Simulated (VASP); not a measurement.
# Rb2NiO2 (I4/mmm) in VASP: single point with PBEsol+U

Aim: the single point of Rb2NiO2 with PBEsol+U.

All numbers are computed with VASP 6.6.1; they aren't measurements. Logs are shortened: lines on timing, memory, paths and dates and some standing lists are left out, and cuts for length are marked.

## Step 1: The cell of the first run

It takes space group I4/mmm (No. 139, tetragonal). Conventional cell: a = 4.166 Å, b = 4.166 Å, c = 13.146 Å, α = 90.00°, β = 90.00°, γ = 90.00°. Rb (site symmetry 4mm) has 5 O at 2.86 to 2.97 Å and 4 Ni at 3.58 Å and 4 Rb at 3.86 Å within 3.9 Å. Within 2.2 Å of Ni (site symmetry 4/mmm) lie 2 O at 1.67 Å. Within 2.2 Å of O (site symmetry 4mm) lie 1 Ni at 1.67 Å.

## Step 2: Single point, PBEsol+U, collinear spin, ferromagnetic start

File INCAR:

```
ALGO     = Normal         # electronic algorithm
EDIFF    = 1E-6           # SCF threshold, eV
ENCUT    = 700            # plane-wave cutoff, eV
GGA      = PS             # functional
GGA_COMPAT= F            
ISIF     = 2              # what is computed and relaxed
ISMEAR   = 0              # smearing method
ISPIN    = 2              # spin polarisation
LASPH    = T              # aspherical terms in the spheres
LCHARG   = T              # write CHGCAR
LDAU     = T              # DFT+U
LDAUJ    = 0 0.9 0      
LDAUL    = -1 2 -1        # shell
LDAUPRINT= 1            
LDAUTYPE = 1            
LDAUU    = 0 5 0          # U, eV
LELF     = T              # ELF
LMAXMIX  = 4              # l up to which the mixer works
LORBIT   = 11             # projections on sites
LREAL    = F              # projectors in reciprocal space
LVHAR    = T            
LWAVE    = F              # write WAVECAR
MAGMOM   = 0 0 2 0 0      # initial moments
NBANDS   = 36             # bands
NELM     = 200            # most SCF steps
PREC     = Accurate       # precision mode
SIGMA    = 0.05           # smearing width, eV
```

File KPOINTS:

```
k-points
0
Gamma
  6 6 6
```

File POSCAR:

```
Rb2NiO2
1.0
   -2.0830001900      2.0830001900      6.5730005800
    2.0830001900     -2.0830001900      6.5730005800
    2.0830001900      2.0830001900     -6.5730005800
Rb Ni O
2 1 2
Direct
    0.3451000000      0.3451000000      0.0000000000
    0.6549000000      0.6549000000      0.0000000000
    0.0000000000      0.0000000000      0.0000000000
    0.1273000000      0.1273000000      0.0000000000
    0.8727000000      0.8727000000      0.0000000000
```

Potentials or basis: VASP PAW PBE potentials, release 64 (Rb_sv, Ni_sv_GW, O).

On the command line:

```console
$ cat potpaw_PBE.64/Rb_sv/POTCAR potpaw_PBE.64/Ni_sv_GW/POTCAR potpaw_PBE.64/O/POTCAR > POTCAR
$ mpirun -np 1 vasp_std > vasp.out
```

OUTCAR:

```text
EDIFF = 1E-6
   ENCUT = 700
   GGA = PS
   ISIF = 2
   ISMEAR = 0
   ISPIN = 2
   LASPH = T
   LORBIT = 11
   LREAL = F
   NELM = 200
   PREC = Accurate

 ion  position               nearest neighbor table
   1  0.345  0.345  0.000-   4 2.86   5 2.97   5 2.97   5 2.97   5 2.97   3 3.58   3 3.58   3 3.58
                             3 3.58   2 3.86   2 3.86   2 3.86   2 3.86   2 4.07
   2  0.655  0.655  0.000-   5 2.86   4 2.97   4 2.97   4 2.97   4 2.97   3 3.58   3 3.58   3 3.58
                             3 3.58   1 3.86   1 3.86   1 3.86   1 3.86   1 4.07
   3  0.000  0.000  0.000-   4 1.67   5 1.67   1 3.58   2 3.58   2 3.58   2 3.58   1 3.58   1 3.58
                             2 3.58   1 3.58
   4  0.127  0.127  0.000-   3 1.67   1 2.86   2 2.97   2 2.97   2 2.97   2 2.97
   5  0.873  0.873  0.000-   3 1.67   2 2.86   1 2.97   1 2.97   1 2.97   1 2.97

  LATTYP: Found a body centered tetragonal cell.
 ALAT       =     4.1660003800
 C/A-ratio  =     3.1555448778

  Lattice vectors:

 A1 = (  -2.0830001900,   2.0830001900,   6.5730005800)
 A2 = (   2.0830001900,  -2.0830001900,   6.5730005800)
 A3 = (   2.0830001900,   2.0830001900,  -6.5730005800)

Analysis of symmetry for initial positions (statically):
=====================================================================
 Subroutine PRICEL returns:
 Original cell was already a primitive cell.

 Routine SETGRP: Setting up the symmetry group for a
 body centered tetragonal supercell.

 Subroutine GETGRP returns: Found 16 space group operations
 (whereof 16 operations were pure point group operations)
 out of a pool of 16 trial point group operations.

The static configuration has the point symmetry D_4h.

Analysis of symmetry for dynamics (positions and initial velocities):
=====================================================================
 Subroutine PRICEL returns:
 Original cell was already a primitive cell.

 Routine SETGRP: Setting up the symmetry group for a
 body centered tetragonal supercell.

 Subroutine GETGRP returns: Found 16 space group operations
 (whereof 16 operations were pure point group operations)
 out of a pool of 16 trial point group operations.

The dynamic configuration has the point symmetry D_4h.
[... 190 lines left out ...]
  o =  0.9161  v =  1.0000  0.0000  0.0000  0.0000  0.0000  0.0000  0.0000  0.0000  0.0000  0.0000      0.0000  0.0000  0.0000  0.0000  0.0000  0.0000  0.0000  0.0000  0.0000  0.0000
  o =  0.9168  v =  0.0000  0.0000 -0.0000 -0.0000  1.0000  0.0000  0.0000  0.0000  0.0000  0.0000      0.0000  0.0000  0.0000  0.0000  0.0000  0.0000  0.0000  0.0000  0.0000  0.0000
  o =  0.9571  v =  0.0000 -0.8957  0.0000  0.4447  0.0000  0.0000  0.0000  0.0000  0.0000  0.0000      0.0000  0.0000  0.0000  0.0000  0.0000  0.0000  0.0000  0.0000  0.0000  0.0000
  o =  0.9571  v =  0.0000 -0.4447 -0.0000 -0.8957 -0.0000  0.0000  0.0000  0.0000  0.0000  0.0000      0.0000  0.0000  0.0000  0.0000  0.0000  0.0000  0.0000  0.0000  0.0000  0.0000

 number of electron      47.9999992 magnetization       2.0001548

 Free energy of the ion-electron system (eV)
  ---------------------------------------------------
  ext. energy  EPLUGINS =         0.00000000
  ---------------------------------------------------
  free energy    TOTEN  =       -22.62103446 eV

  energy without entropy =      -22.62103446  energy(sigma->0) =      -22.62103446

 E-fermi :   0.3437     XC(G=0):  -8.6757

 val. band max:       -0.1523609687   @ k =   0.0000   0.0000   0.0000
 cond. band min:       2.2889790112   @ k =  -0.1667   0.3333   0.1667
 fundamental gap:      2.4413399798
 Fermi energy:         0.3437450263

 spin component 1

 k-point     1 :       0.0000    0.0000    0.0000
  band No.  band energies     occupation
      1    -103.2986      1.00000
      2     -64.8979      1.00000
      3     -63.2562      1.00000
      4     -63.2562      1.00000
      5     -25.4221      1.00000
      6     -25.3200      1.00000
[... 1865 lines left out ...]
     35       9.6035      0.00000
     36      10.1149      0.00000

 [... further k-points ...]

------------------------ aborting loop because EDIFF is reached ----------------------------------------

  FORCE on cell =-STRESS in cart. coord.  units (eV):
  Direction    XX          YY          ZZ          XY          YZ          ZX
  --------------------------------------------------------------------------------------
  -------------------------------------------------------------------------------------
  Total       -0.7262500     -0.7262500      1.6000912      0.0000000     -0.0000000      0.0000000
  in kB      -10.1998659    -10.1998659     22.4725847      0.0000000     -0.0000000      0.0000000
  external PRESSURE =       0.6909510 kB  Pullay stress =       0.0000000 kB

 VOLUME and BASIS-vectors are now :
 -----------------------------------------------------------------------------
  energy-cutoff  :      700.00
  volume of cell :      114.08
      direct lattice vectors                 reciprocal lattice vectors
    -2.083000190  2.083000190  6.573000580     0.000000000  0.240038384  0.076068759
     2.083000190 -2.083000190  6.573000580     0.240038384  0.000000000  0.076068759
     2.083000190  2.083000190 -6.573000580     0.240038384  0.240038384  0.000000000

 POSITION                                       TOTAL-FORCE (eV/Angst)
 -----------------------------------------------------------------------------------
      0.00000      0.00000      4.53669        -0.000000     -0.000000      0.052042
      0.00000      0.00000      8.60932         0.000000      0.000000     -0.052042
      0.00000      0.00000      0.00000         0.000000      0.000000      0.000000
      0.00000      0.00000      1.67349         0.000000      0.000000      0.738890
      0.00000      0.00000     11.47252        -0.000000     -0.000000     -0.738890
 -----------------------------------------------------------------------------------
    total drift:                                0.000000      0.000000      0.000000

  FREE ENERGIE OF THE ION-ELECTRON SYSTEM (eV)
  ---------------------------------------------------
  free  energy   TOTEN  =       -22.6210344582 eV

  energy  without entropy=      -22.6210344582  energy(sigma->0) =      -22.62103446

 total charge

# of ion       s       p       d       f       tot
--------------------------------------------------
    1        1.940   5.347   0.032   0.000   7.319
    2        1.940   5.347   0.032   0.000   7.319
    3        2.322   6.385   7.677   0.025  16.409
    4        1.559   3.384   0.000   0.000   4.943
    5        1.559   3.384   0.000   0.000   4.943
--------------------------------------------------
tot          9.320  23.847   7.742   0.025  40.934

 magnetization (x)

# of ion       s       p       d       f       tot
--------------------------------------------------
    1        0.000   0.001   0.001   0.000   0.002
    2        0.000   0.001   0.001   0.000   0.002
    3        0.004  -0.003   1.431   0.000   1.432
    4        0.003   0.241   0.000   0.000   0.244
    5        0.003   0.241   0.000   0.000   0.244
--------------------------------------------------
tot          0.010   0.481   1.433   0.000   1.924
```

OSZICAR:

```text
N       E                     dE             d eps       ncg     rms          rms(c)
DAV:   1     0.494703667550E+03    0.49470E+03   -0.28519E+04  6984   0.279E+03
DAV:   2     0.171407884626E+02   -0.47756E+03   -0.44840E+03  6952   0.742E+02
DAV:   3    -0.293885184765E+02   -0.46529E+02   -0.45836E+02  7280   0.228E+02
DAV:   4    -0.332901961627E+02   -0.39017E+01   -0.38681E+01  8080   0.448E+01
DAV:   5    -0.334677284778E+02   -0.17753E+00   -0.17735E+00  5976   0.630E+00    0.322E+01
DAV:   6    -0.442523892446E+02   -0.10785E+02   -0.27584E+02  6868   0.579E+02    0.463E+01
DAV:   7    -0.228960859918E+02    0.21356E+02   -0.70598E+01  7296   0.446E+02    0.113E+01
DAV:   8    -0.226652464860E+02    0.23084E+00   -0.75477E+00  7416   0.910E+01    0.507E+00
DAV:   9    -0.226055404568E+02    0.59706E-01   -0.50621E-01  7544   0.267E+01    0.266E+00
DAV:  10    -0.226320441495E+02   -0.26504E-01   -0.19131E-01  7552   0.245E+01    0.192E+00
DAV:  11    -0.226182852360E+02    0.13759E-01   -0.53476E-02  7812   0.899E+00    0.710E-01
DAV:  12    -0.226201482432E+02   -0.18630E-02   -0.14298E-02  7436   0.494E+00    0.213E-01
DAV:  13    -0.226207250918E+02   -0.57685E-03   -0.14140E-03  6444   0.898E-01    0.102E-01
DAV:  14    -0.226209652755E+02   -0.24018E-03   -0.55775E-04  6920   0.734E-01    0.414E-02
DAV:  15    -0.226210171491E+02   -0.51874E-04   -0.94815E-05  7104   0.342E-01    0.205E-02
DAV:  16    -0.226210326278E+02   -0.15479E-04   -0.15157E-05  5988   0.867E-02    0.204E-02
DAV:  17    -0.226210338682E+02   -0.12405E-05   -0.15370E-05  5948   0.207E-01    0.460E-03
DAV:  18    -0.226210344582E+02   -0.58998E-06   -0.18690E-06  4920   0.195E-02
   1 F= -.22621034E+02 E0= -.22621034E+02  d E =-.237210E-46  mag=     2.0000
```

It took 23 min on 1 thread of Intel Xeon Platinum 8488C (Sapphire Rapids), shared host; peak memory 0.95 GiB.

Results:

```
Free energy                                           : -22.6210 eV
Pressure                                              : 0.1 GPa
Largest force                                         : 0.739 eV/Å
Band gap on the k mesh                                : 2.44 eV (least direct gap 2.63 eV)
Net moment                                            : 2.00 μB per cell
Site moments                                          : Rb +0.00; Ni +1.43; O +0.24 μB
Valence electrons inside the program's atomic spheres : Rb 7.32; Ni 16.41; O 4.94
```

Forces on the atoms (eV/Å):
```
Rb   0.000  0.000  0.052
Rb   0.000  0.000 -0.052
Ni   0.000  0.000  0.000
O    0.000  0.000  0.739
O    0.000  0.000 -0.739
```

Eigenvalues of the final occupation matrices:
```tsv
site	spin	trace	eigenvalues
site 3 d	1	4.57	0.82 0.92 0.92 0.96 0.96
site 3 d	2	3.14	0.26 0.26 0.80 0.90 0.91
```

Caveat: the PAW data sets were made with another functional, which shifts forces and pressure a little; a cell with one magnetic atom can't hold antiferromagnetic order, which such compounds often take. A k mesh can miss the band edges.
